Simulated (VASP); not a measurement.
# Quasiparticle energies of C (Diamond) in VASP, part 3 of 7

Wanted: how far GW moves the Kohn-Sham levels of C (Diamond). The cell has space group Fd-3m. The start is a cell from a database of measured crystal structures.

VASP 6.6.1, plane waves and PAW; the level of theory is named at each step.

So far. Step 2 (Ground state): The cell has a gap of 4.10 eV on mesh and path and a pressure of -18.2 GPa, which holds the misfit of the given cell and coordinates with this functional, and any error of cutoff, mesh and data sets. Step 3 (Empty bands, functional LDA): WAVECAR now holds 64 bands for 8 electrons. Its independent-particle dielectric tensor has xx, yy, zz = 6.0, 6.0, 6.0 on this mesh, which isn't tested for convergence in mesh or bands and lacks local fields.

### 4. evGW0 (continued)

Level of this step: evGW0 on LDA; plane waves and PAW (C_GW) (VASP).

Parts of OUTCAR (step 4):

```text
 Found     29 irreducible k-points:

   k-points           NKPTS =     29   k-points in BZ     NKDIM =    512   number of bands    NBANDS=     64

   NELECT =       8.0000    total number of electrons

 E-fermi :  11.8104

 QP shifts <psi_nk| G(iteration)W_0 |psi_nk>: iteration 1
 for sc-GW calculations column KS-energies equals QP-energies in previous step
 and V_xc(KS)=  KS-energies - (<T + V_ion + V_H > + <T+V_H+V_ion>^1  + <V_x>^1)
 k-point   1 :       0.0000    0.0000    0.0000
  band No.  KS-energies  QP-energies   sigma(KS)   V_xc(KS)     V^pw_x(r,r')   Z            occupation Imag(sigma)
      1     -11.5539     -13.1759     -16.9281     -14.7770     -25.3285       0.7540       2.0000       1.4566
      2       9.7590       9.3059     -17.5366     -16.9880     -19.0633       0.8259       2.0000       0.0740
      3       9.7590       9.3059     -17.5366     -16.9880     -19.0633       0.8259       2.0000       0.0740
      4       9.7590       9.3059     -17.5366     -16.9880     -19.0633       0.8259       2.0000       0.0740
      5      15.3056      16.5997     -14.2108     -15.7850      -9.3898       0.8220       0.0000      -0.0973
      6      15.3056      16.5997     -14.2108     -15.7850      -9.3898       0.8220       0.0000      -0.0973
      7      15.3056      16.5997     -14.2108     -15.7850      -9.3898       0.8220       0.0000      -0.0973
      8      23.3131      24.2134     -15.0928     -16.2644      -7.7007       0.7685       0.0000      -0.2565
    ...

 k-point   2 :       0.1250    0.0000    0.0000
  band No.  KS-energies  QP-energies   sigma(KS)   V_xc(KS)     V^pw_x(r,r')   Z            occupation Imag(sigma)
      1     -11.1223     -12.7250     -16.9285     -14.8073     -25.2189       0.7556       2.0000       1.3981
      2       7.3812       6.7245     -17.2196     -16.4164     -19.3595       0.8176       2.0000       0.0930
      3       9.1117       8.6244     -17.4173     -16.8254     -19.0971       0.8234       2.0000       0.0778
      4       9.1117       8.6244     -17.4173     -16.8254     -19.0971       0.8234       2.0000       0.0778
      5      16.1597      17.4989     -14.3191     -15.9540      -9.2656       0.8191       0.0000      -0.1055
      6      16.1597      17.4989     -14.3191     -15.9540      -9.2656       0.8191       0.0000      -0.1055
      7      16.6053      17.8517     -14.4584     -15.9819      -9.3708       0.8181       0.0000      -0.1082
      8      23.6066      24.6203     -14.8976     -16.2173      -7.4459       0.7681       0.0000      -0.2658
    ...

 k-point   3 :       0.2500    0.0000    0.0000
  band No.  KS-energies  QP-energies   sigma(KS)   V_xc(KS)     V^pw_x(r,r')   Z            occupation Imag(sigma)
      1      -9.8400     -11.3820     -16.9453     -14.9048     -24.8990       0.7557       2.0000       1.2243
      2       3.2333       2.2351     -17.0705     -15.8134     -20.5841       0.7941       2.0000       0.1589
      3       8.0231       7.4464     -17.3768     -16.6728     -19.4226       0.8192       2.0000       0.0885
      4       8.0231       7.4464     -17.3768     -16.6728     -19.4226       0.8192       2.0000       0.0885
      5      17.4876      18.9027     -14.2256     -15.9626      -8.7398       0.8147       0.0000      -0.1223
      6      17.4876      18.9027     -14.2256     -15.9626      -8.7398       0.8147       0.0000      -0.1223
      7      17.9543      19.0347     -14.5029     -15.8328      -8.9674       0.8124       0.0000      -0.1270
      8      24.3490      25.6205     -14.2119     -15.8631      -6.6347       0.7700       0.0000      -0.2900
    ...

 QP shifts <psi_nk| G(iteration)W_0 |psi_nk>: iteration 2
 k-point   1 :       0.0000    0.0000    0.0000
  band No. old QP-enery  QP-energies   sigma(KS)   T+V_ion+V_H  V^pw_x(r,r')   Z            occupation Imag(sigma)
      1     -13.1759     -13.5131     -16.8451       3.2231     -25.3285       0.7559       2.0000       1.5498
      2       9.3059       9.2678     -17.4871      26.7470     -19.0633       0.8295       2.0000       0.0753
      3       9.3059       9.2678     -17.4871      26.7470     -19.0633       0.8295       2.0000       0.0753
      4       9.3059       9.2678     -17.4871      26.7470     -19.0633       0.8295       2.0000       0.0753
      5      16.5997      16.7518     -14.3066      31.0906      -9.3898       0.8249       0.0000      -0.1016
      6      16.5997      16.7518     -14.3066      31.0906      -9.3898       0.8249       0.0000      -0.1016
      7      16.5997      16.7518     -14.3066      31.0906      -9.3898       0.8249       0.0000      -0.1016
      8      24.2134      24.4371     -15.0740      39.5774      -7.7007       0.7713       0.0000      -0.2476
    ...

 QP shifts <psi_nk| G(iteration)W_0 |psi_nk>: iteration 3
 k-point   1 :       0.0000    0.0000    0.0000
  band No. old QP-enery  QP-energies   sigma(KS)   T+V_ion+V_H  V^pw_x(r,r')   Z            occupation Imag(sigma)
      1     -13.5131     -13.5800     -16.8248       3.2231     -25.3285       0.7552       2.0000       1.5774
      2       9.2678       9.2646     -17.4830      26.7470     -19.0633       0.8301       2.0000       0.0753
      3       9.2678       9.2646     -17.4830      26.7470     -19.0633       0.8301       2.0000       0.0753
      4       9.2678       9.2646     -17.4830      26.7470     -19.0633       0.8301       2.0000       0.0753
      5      16.7518      16.7722     -14.3141      31.0906      -9.3898       0.8254       0.0000      -0.1019
      6      16.7518      16.7722     -14.3141      31.0906      -9.3898       0.8254       0.0000      -0.1019
      7      16.7518      16.7722     -14.3141      31.0906      -9.3898       0.8254       0.0000      -0.1019
      8      24.4371      24.4778     -15.0876      39.5774      -7.7007       0.7711       0.0000      -0.2498
    ...

 QP shifts <psi_nk| G(iteration)W_0 |psi_nk>: iteration 4
 k-point   1 :       0.0000    0.0000    0.0000
  band No. old QP-enery  QP-energies   sigma(KS)   T+V_ion+V_H  V^pw_x(r,r')   Z            occupation Imag(sigma)
      1     -13.5800     -13.5925     -16.8196       3.2231     -25.3285       0.7552       2.0000       1.5843
      2       9.2646       9.2644     -17.4826      26.7470     -19.0633       0.8301       2.0000       0.0753
      3       9.2646       9.2644     -17.4826      26.7470     -19.0633       0.8301       2.0000       0.0753
      4       9.2646       9.2644     -17.4826      26.7470     -19.0633       0.8301       2.0000       0.0753
      5      16.7722      16.7752     -14.3148      31.0906      -9.3898       0.8254       0.0000      -0.1019
      6      16.7722      16.7752     -14.3148      31.0906      -9.3898       0.8254       0.0000      -0.1019
      7      16.7722      16.7752     -14.3148      31.0906      -9.3898       0.8254       0.0000      -0.1019
      8      24.4778      24.4846     -15.0908      39.5774      -7.7007       0.7712       0.0000      -0.2504
    ...

[... 8 parts as in an earlier step ...]

[... 26 further parts left out ...]
```

This step gave:

* quasiparticle gap on the mesh: 5.556 eV
* smallest direct quasiparticle gap on the mesh: 7.511 eV
* gap of the starting orbitals on the mesh: 4.103 eV

QP gap by iteration, by row:

| iteration | gap (eV) | direct gap (eV) |
| --- | --- | --- |
| 1 | 5.383 | 7.294 |
| 2 | 5.534 | 7.484 |
| 3 | 5.554 | 7.508 |
| 4 | 5.556 | 7.511 |

GW takes the gap from 4.103 to 5.556 eV. The value holds for 64 bands, ENCUTGW = 180 eV and this mesh, and isn't shown to be converged in them.

Wall times in the study that this comes from, which may hold more runs than are used here (VASP, C, 2 atoms, k-mesh 8×8×8, cutoff 440 eV), all on 4 MPI ranks of AMD EPYC 7R43 (Zen 3), shared host:

| run | level | bands | screening cutoff | wall time |
| --- | --- | --- | --- | --- |
| SCF and bands | LDA | – | – | 3.2 s |
| empty bands | LDA | – | – | 2.4 s |
| ALGO = EVGW0 | LDA | 64 | 180 eV | 7.6 min |
| ALGO = EVGW | LDA | 64 | 180 eV | 8.3 min |
| ALGO = QPGW0 | LDA | 64 | 180 eV | 33 min |
| SCF | LDA | – | – | 1.2 s |
| SCF | HSE06 | – | – | 1.8 min |
| empty bands | HSE06 | – | – | 4.4 min |
| G0W0 | HSE06 | 64 | 180 eV | 1.8 min |

Each time is that of one step. Some steps read the files of earlier runs, which need not all be listed here.

[end of part 3 of 7]

[Lines on the potential files, build, host, timing and source positions are cut from VASP's logs without a mark.]

[Logs are printed without paths, hosts, clocks, repeated set-up lines and the standing remarks that a program may print on its own settings, such as how far it seeks lower states.]

[Hosts, paths, dates, database ids (printed as entryN), source tags and the programs' standing remarks are cut or masked in the printed files.]

[Pressures printed for these runs are not shown converged in the cutoff: they can be off by several GPa and have the wrong sign.]

[In band tables of VASP the shares of atoms and orbitals are scaled to a sum of 1 inside the atoms' spheres.]
